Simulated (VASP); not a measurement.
# NaCl (Fm-3m) in VASP: settings compared

Aim: see how the results for NaCl move with the level of theory and the settings. Levels: r2SCAN, HSE06. Tasks: single point.

All numbers are computed with VASP 6.6.1; they aren't measurements. Logs are shortened: lines on timing, memory, paths and dates and some standing lists are left out, and cuts for length are marked.

**1. The cell of the first run**

It takes space group Fm-3m (No. 225, cubic). The conventional cell has a = 5.640 Å, b = 5.640 Å, c = 5.640 Å, α = 90.00°, β = 90.00°, γ = 90.00°. Na (site symmetry m-3m) has 6 Cl at 2.82 Å within 3.7 Å. Within 3.7 Å of Cl (site symmetry m-3m) lie 6 Na at 2.82 Å.

**2. Single point, r2SCAN**

POSCAR

```
NaCl
1.0
    0.0000000000      2.8200500000      2.8200500000
    2.8200500000      0.0000000000      2.8200500000
    2.8200500000      2.8200500000      0.0000000000
Na Cl
1 1
Direct
    0.0000000000      0.0000000000      0.0000000000
    0.5000000000      0.5000000000      0.5000000000
```

INCAR.step1

```
PREC = Accurate
ENCUT = 520
ISMEAR = 0
SIGMA = 0.01
LREAL = False
LASPH = True
NELM = 100
NBANDS = 14
GGA = PE
ALGO = Normal
EDIFF = 1E-4
LWAVE = True
LCHARG = False
LUSENCCL = False
```

INCAR.step2

```
PREC = Accurate
ENCUT = 520
EDIFF = 1E-6
ISMEAR = 0
SIGMA = 0.01
LREAL = False
LASPH = True
NELM = 100
ALGO = Normal
ISIF = 2
LWAVE = False
LCHARG = True
METAGGA = R2SCAN
LMIXTAU = True
LELF = True
LVHAR = True
NBANDS = 14
ISTART = 1
LUSENCCL = False
```

KPOINTS

```
regular mesh
0
Gamma
  6 6 6
```

Potentials or basis: VASP PAW PBE potentials, release 64 (Na_pv, Cl).

Launch:

```sh
$ cat potpaw_PBE.64/Na_pv/POTCAR potpaw_PBE.64/Cl/POTCAR > POTCAR
$ cp INCAR.step1 INCAR
$ mpirun -np 1 vasp_std > vasp.out
$ cp INCAR.step2 INCAR
$ mpirun -np 1 vasp_std > vasp.out
```

OUTCAR:

```text
PREC = Accurate
   ENCUT = 520
   EDIFF = 1E-6
   ISMEAR = 0
   LREAL = False
   LASPH = True
   NELM = 100
   ISIF = 2
   METAGGA = R2SCAN
   ISTART = 1

 ion  position               nearest neighbor table
   1  0.000  0.000  0.000-
   2  0.500  0.500  0.500-

  LATTYP: Found a face centered cubic cell.
 ALAT       =     5.6401000000

  Lattice vectors:

 A1 = (   0.0000000000,   2.8200500000,   2.8200500000)
 A2 = (   2.8200500000,   0.0000000000,   2.8200500000)
 A3 = (   2.8200500000,   2.8200500000,   0.0000000000)

Analysis of symmetry for initial positions (statically):
=====================================================================
 Subroutine PRICEL returns:
 Original cell was already a primitive cell.

 Routine SETGRP: Setting up the symmetry group for a
 face centered cubic supercell.

 Subroutine GETGRP returns: Found 48 space group operations
 (whereof 48 operations were pure point group operations)
 out of a pool of 48 trial point group operations.

The static configuration has the point symmetry O_h .

Analysis of symmetry for dynamics (positions and initial velocities):
=====================================================================
 Subroutine PRICEL returns:
 Original cell was already a primitive cell.

 Routine SETGRP: Setting up the symmetry group for a
 face centered cubic supercell.

 Subroutine GETGRP returns: Found 48 space group operations
 (whereof 48 operations were pure point group operations)
 out of a pool of 48 trial point group operations.

The dynamic configuration has the point symmetry O_h .

 Subroutine INISYM returns: Found 48 space group operations
 (whereof 48 operations are pure point group operations),
 and found     1 'primitive' translations

----------------------------------------------------------------------------------------

                                     Primitive cell

  volume of cell :      44.8539

  direct lattice vectors                    reciprocal lattice vectors
     0.000000000  2.820050000  2.820050000    -0.177301821  0.177301821  0.177301821
     2.820050000  0.000000000  2.820050000     0.177301821 -0.177301821  0.177301821
     2.820050000  2.820050000  0.000000000     0.177301821  0.177301821 -0.177301821

  length of vectors
     3.988152957  3.988152957  3.988152957     0.307095762  0.307095762  0.307095762

  position of ions in fractional coordinates (direct lattice)
     0.000000000  0.000000000  0.000000000
     0.500000000  0.500000000  0.500000000

  ion indices of the primitive-cell ions
   primitive index   ion index
                 1           1
                 2           2

----------------------------------------------------------------------------------------

 KPOINTS: regular mesh

Automatic generation of k-mesh.
 Grid dimensions read from file:
 generate k-points for:    6    6    6

 Generating k-lattice:

  Cartesian coordinates                     Fractional coordinates (reciprocal lattice)
    -0.029550303  0.029550303  0.029550303     0.166666667  0.000000000  0.000000000
     0.029550303 -0.029550303  0.029550303     0.000000000  0.166666667  0.000000000
     0.029550303  0.029550303 -0.029550303     0.000000000  0.000000000  0.166666667

  Length of vectors
     0.051182627  0.051182627  0.051182627

  Shift w.r.t. Gamma in fractional coordinates (k-lattice)
     0.000000000  0.000000000  0.000000000

 Subroutine IBZKPT returns following result:
 ===========================================

 Found     16 irreducible k-points:

 Following reciprocal coordinates:
            Coordinates               Weight
  0.000000  0.000000  0.000000      1.000000
  0.166667  0.000000  0.000000      8.000000
  0.333333  0.000000  0.000000      8.000000
  0.500000  0.000000  0.000000      4.000000
  0.166667  0.166667  0.000000      6.000000
  0.333333  0.166667  0.000000     24.000000
[... 8 lines left out ...]
 -0.333333  0.333333  0.166667     24.000000
 -0.333333  0.500000  0.166667     12.000000
   k-points           NKPTS =     16   k-points in BZ     NKDIM =     16   number of bands    NBANDS=     14
   number of dos      NEDOS =    301   number of ions     NIONS =      2
   total plane-waves  NPLWV =  27000
   dimension x,y,z NGX =    30 NGY =   30 NGZ =   30
   dimension x,y,z NGXF=    60 NGYF=   60 NGZF=   60
   ions per type =               1   1
   NGX,Y,Z   is equivalent  to a cutoff of  12.51, 12.51, 12.51 a.u.
   NGXF,Y,Z  is equivalent  to a cutoff of  25.01, 25.01, 25.01 a.u.
 SYSTEM =  unknown system
   PREC   = accura    normal or accurate (medium, high low for compatibility)
   ISTART =      1    job   : 0-new  1-cont  2-samecut
   ICHARG =      0    charge: 1-file 2-atom 10-const
   ISPIN  =      1    spin polarized calculation?
   LNONCOLLINEAR =      F non collinear calculations
   LSORBIT =      F    spin-orbit coupling
   LASPH  =      T    aspherical Exc in radial PAW
   ENCUT  =  520.0 eV  38.22 Ry    6.18 a.u.   7.42  7.42  7.42*2*pi/ulx,y,z
   NELM   =    100;   NELMIN=  2; NELMDL=  0     # of ELM steps
   EDIFF  = 0.1E-05   stopping-criterion for ELM
   LREAL  =      F    real-space projection
   EDIFFG = 0.1E-04   stopping-criterion for IOM
   NSW    =      0    number of steps for IOM
   IBRION =     -1    ionic relax: 0-MD 1-quasi-New 2-CG
   NFREE  =      0    steps in history (QN), initial steepest desc. (CG)
   ISIF   =      2    stress and relaxation
   ISYM   =      2    0-nonsym 1-usesym 2-fastsym
   POTIM  = 0.5000    time-step for ionic-motion
   TEBEG  =    0.0;   TEEND  =   0.0 temperature during run
   PSTRESS=    0.0 pullay stress
   NELECT =      14.0000    total number of electrons
   NUPDOWN=      -1.0000    fix difference up-down
   EMIN   =  10.00;   EMAX   =-10.00  energy-range for DOS
   EFERMI =   0.00;   METHOD = LEGACY
   ISMEAR =     0;   SIGMA  =   0.01  broadening in eV -4-tet -1-fermi 0-gaus
   EFERMI_NEDOS =   21; number of points for ismear=-14 and -15
   IALGO  =     38    algorithm
   IMIX   =      4    mixing-type and parameters
     AMIX     =   0.40;   BMIX     =  1.00
     AMIX_MAG =   1.60;   BMIX_MAG =  1.00
  volume/ion in A,a.u.               =      22.43       151.34
  Fermi-wavevector in a.u.,A,eV,Ry     =   1.110497  2.098535 16.778752  1.233203
  Thomas-Fermi vector in A             =   2.247049
   LORBIT       =      0    0 simple, 1 ext, 2 COOP (PROOUT), +10 PAW based schemes
   METAGGA = R2SCAN    functional components
   LHFCALC =     F    Hartree Fock is set to
   AEXX    =    0.0000 exact exchange contribution
   IVDW    =     0    specifies the selected vdW correction
   LEPSILON=     F    determine dielectric tensor
   LRPA    =     F    only Hartree local field effects (RPA)
 non-spin polarized calculation
 Gauss-broadening in eV      SIGMA  =   0.01
  energy-cutoff  :      520.00
  volume of cell :       44.85
 maximum number of plane-waves:      1243
 NGX is ok and might be reduce to    30
   NGX = 15   NGY = 15   NGZ = 15

 number of electron      13.9999997 magnetization

 Free energy of the ion-electron system (eV)
  ---------------------------------------------------
  ext. energy  EPLUGINS =         0.00000000
  ---------------------------------------------------
  free energy    TOTEN  =       -13.78799245 eV

  energy without entropy =      -13.78799245  energy(sigma->0) =      -13.78799245

 E-fermi :  -1.0101     XC(G=0):  -8.6437

 val. band max:       -1.1646917091   @ k =   0.0000   0.0000   0.0000
 cond. band min:       4.7563481418   @ k =   0.0000   0.0000   0.0000
 fundamental gap:      5.9210398509
 Fermi energy:        -1.0101001628

 k-point     1 :       0.0000    0.0000    0.0000
  band No.  band energies     occupation
      1     -22.6840      2.00000
      2     -22.6836      2.00000
      3     -22.6836      2.00000
      4     -14.3866      2.00000
      5      -1.1647      2.00000
      6      -1.1647      2.00000
      7      -1.1647      2.00000
      8       4.7563      0.00000
      9      10.5957      0.00000
     10      10.5958      0.00000
     11      10.5958      0.00000
     12      12.8450      0.00000
     13      12.8450      0.00000
     14      14.4361      0.00000

 k-point     2 :       0.1667    0.0000    0.0000
  band No.  band energies     occupation
      1     -22.6908      2.00000
      2     -22.6844      2.00000
      3     -22.6841      2.00000
      4     -14.3049      2.00000
      5      -1.7505      2.00000
      6      -1.2374      2.00000
      7      -1.2374      2.00000
      8       5.5601      0.00000
      9       9.8132      0.00000
     10      10.9122      0.00000
     11      10.9123      0.00000
     12      12.5738      0.00000
     13      12.5738      0.00000
     14      15.7674      0.00000

 k-point     3 :       0.3333    0.0000    0.0000
  band No.  band energies     occupation
      1     -22.7050      2.00000
      2     -22.6853      2.00000
      3     -22.6850      2.00000
      4     -14.1345      2.00000
      5      -2.6851      2.00000
      6      -1.3763      2.00000
      7      -1.3763      2.00000
      8       6.6220      0.00000
      9       9.7248      0.00000
     10      10.8156      0.00000
     11      10.8159      0.00000
     12      13.6781      0.00000
     13      13.6782      0.00000
     14      15.1418      0.00000

 k-point     4 :       0.5000    0.0000    0.0000
  band No.  band energies     occupation
      1     -22.7120      2.00000
      2     -22.6858      2.00000
      3     -22.6855      2.00000
      4     -14.0456      2.00000
      5      -3.0858      2.00000
      6      -1.4427      2.00000
      7      -1.4427      2.00000
      8       6.7803      0.00000
      9      10.4496      0.00000
     10      10.6047      0.00000
     11      10.6050      0.00000
     12      14.8164      0.00000
     13      15.8621      0.00000
     14      15.8621      0.00000

 k-point     5 :       0.1667    0.1667    0.0000
  band No.  band energies     occupation
      1     -22.6902      2.00000
      2     -22.6857      2.00000
      3     -22.6855      2.00000
      4     -14.2813      2.00000
      5      -1.7708      2.00000
      6      -1.3313      2.00000
      7      -1.3313      2.00000
      8       5.8352      0.00000
      9       9.3117      0.00000
     10      11.2953      0.00000
     11      11.2953      0.00000
[... 140 lines left out ...]
 k-point    14 :       0.5000    0.3333    0.1667
  band No.  band energies     occupation
      1     -22.7024      2.00000
      2     -22.6920      2.00000
      3     -22.6878      2.00000
      4     -14.0474      2.00000
      5      -2.6230      2.00000
      6      -1.9179      2.00000
      7      -1.5982      2.00000
      8       8.0590      0.00000
      9       8.6377      0.00000
     10       9.4932      0.00000
     11      12.0427      0.00000
     12      13.2679      0.00000
     13      15.8056      0.00000
     14      16.2974      0.00000

 k-point    15 :      -0.3333    0.3333    0.1667
  band No.  band energies     occupation
      1     -22.7027      2.00000
      2     -22.6942      2.00000
      3     -22.6894      2.00000
      4     -13.9963      2.00000
      5      -2.6384      2.00000
      6      -2.1600      2.00000
      7      -1.7058      2.00000
      8       8.4406      0.00000
      9       8.9183      0.00000
     10       9.5272      0.00000
     11      11.5951      0.00000
     12      13.9146      0.00000
     13      15.4828      0.00000
     14      16.3586      0.00000

 k-point    16 :      -0.3333    0.5000    0.1667
  band No.  band energies     occupation
      1     -22.6997      2.00000
      2     -22.6941      2.00000
      3     -22.6930      2.00000
      4     -13.9837      2.00000
      5      -2.6174      2.00000
      6      -2.0872      2.00000
      7      -1.8819      2.00000
      8       8.1469      0.00000
      9       8.3265      0.00000
     10      10.1078      0.00000
     11      11.8386      0.00000
     12      15.1249      0.00000
     13      15.9294      0.00000
     14      16.1334      0.00000

------------------------ aborting loop because EDIFF is reached ----------------------------------------

  FORCE on cell =-STRESS in cart. coord.  units (eV):
  Direction    XX          YY          ZZ          XY          YZ          ZX
  --------------------------------------------------------------------------------------
  -------------------------------------------------------------------------------------
  Total       -0.1901152     -0.1901152     -0.1901152      0.0000000      0.0000000      0.0000000
  in kB       -6.7908952     -6.7908952     -6.7908952      0.0000000      0.0000000      0.0000000
  external PRESSURE =      -6.7908952 kB  Pullay stress =       0.0000000 kB

 VOLUME and BASIS-vectors are now :
 -----------------------------------------------------------------------------
  energy-cutoff  :      520.00
  volume of cell :       44.85
      direct lattice vectors                 reciprocal lattice vectors
     0.000000000  2.820050000  2.820050000    -0.177301821  0.177301821  0.177301821
     2.820050000  0.000000000  2.820050000     0.177301821 -0.177301821  0.177301821
     2.820050000  2.820050000  0.000000000     0.177301821  0.177301821 -0.177301821

 POSITION                                       TOTAL-FORCE (eV/Angst)
 -----------------------------------------------------------------------------------
      0.00000      0.00000      0.00000         0.000000      0.000000      0.000000
      2.82005      2.82005      2.82005         0.000000      0.000000     -0.000000
 -----------------------------------------------------------------------------------
    total drift:                               -0.000000      0.000000      0.000000

  FREE ENERGIE OF THE ION-ELECTRON SYSTEM (eV)
  ---------------------------------------------------
  free  energy   TOTEN  =       -13.7879924485 eV

  energy  without entropy=      -13.7879924485  energy(sigma->0) =      -13.78799245
```

Wall time 30 s (1 × NVIDIA H100 80GB with 1 thread of AMD EPYC 7R13 (Zen 3), shared host); peak memory 1.3 GiB.

Results:

```
Free energy            : -13.7880 eV
Pressure               : -0.7 GPa
Band gap on the k mesh : 5.92 eV
```

Caveat: the PAW data sets were made with another functional, which shifts forces and pressure a little.

**3. Single point, HSE06**

POSCAR is that of step 2.

INCAR.step1

```
PREC = Accurate
ENCUT = 520
EDIFF = 1E-5
ISMEAR = 0
SIGMA = 0.01
LREAL = False
LASPH = True
NELM = 80
ALGO = Normal
ISIF = 2
LWAVE = True
LCHARG = False
GGA = PE
NBANDS = 14
LUSENCCL = False
```

INCAR.step2

```
PREC = Accurate
ENCUT = 520
EDIFF = 1E-6
ISMEAR = 0
SIGMA = 0.01
LREAL = False
LASPH = True
NELM = 80
ALGO = Normal
ISIF = 2
LWAVE = False
LCHARG = False
GGA = PE
LHFCALC = True
HFSCREEN = 0.2079
PRECFOCK = Normal
ISTART = 1
NBANDS = 14
LUSENCCL = False
```

KPOINTS

```
Automatic mesh
0
Gamma
  6 6 6
```

Potentials or basis: VASP PAW PBE potentials, release 64 (Na_pv, Cl).

Launch:

```sh
$ cat potpaw_PBE.64/Na_pv/POTCAR potpaw_PBE.64/Cl/POTCAR > POTCAR
$ cp INCAR.step1 INCAR
$ mpirun -np 1 vasp_std > vasp.out
$ cp INCAR.step2 INCAR
$ mpirun -np 1 vasp_std > vasp.out
```

Wall time 11 min (1 × NVIDIA H100 80GB with 1 thread of AMD EPYC 7R13 (Zen 3), shared host); peak memory 1.2 GiB.

Results (log left out):

* Free energy: -7.8781 eV
* Pressure: 0.2 GPa
* Band gap on the k mesh: 6.47 eV

Levels at points of the mesh, in eV from the valence-band top:
```
           k point  band 4  band 5  band 6  band 7  band 8  band 9  band 10  band 11
(0.00, 0.00, 0.00)  -13.85    0.00    0.00    0.00    6.47   12.62    12.62    12.62
(0.50, 0.00, 0.00)  -13.49   -2.04   -0.28   -0.28    8.62   12.24    12.50    12.50
(0.50, 0.50, 0.00)  -13.43   -1.78   -0.64   -0.64    8.99    9.41    12.89    16.48
```

Caveat: the PAW data sets were made with another functional, which shifts forces and pressure a little.
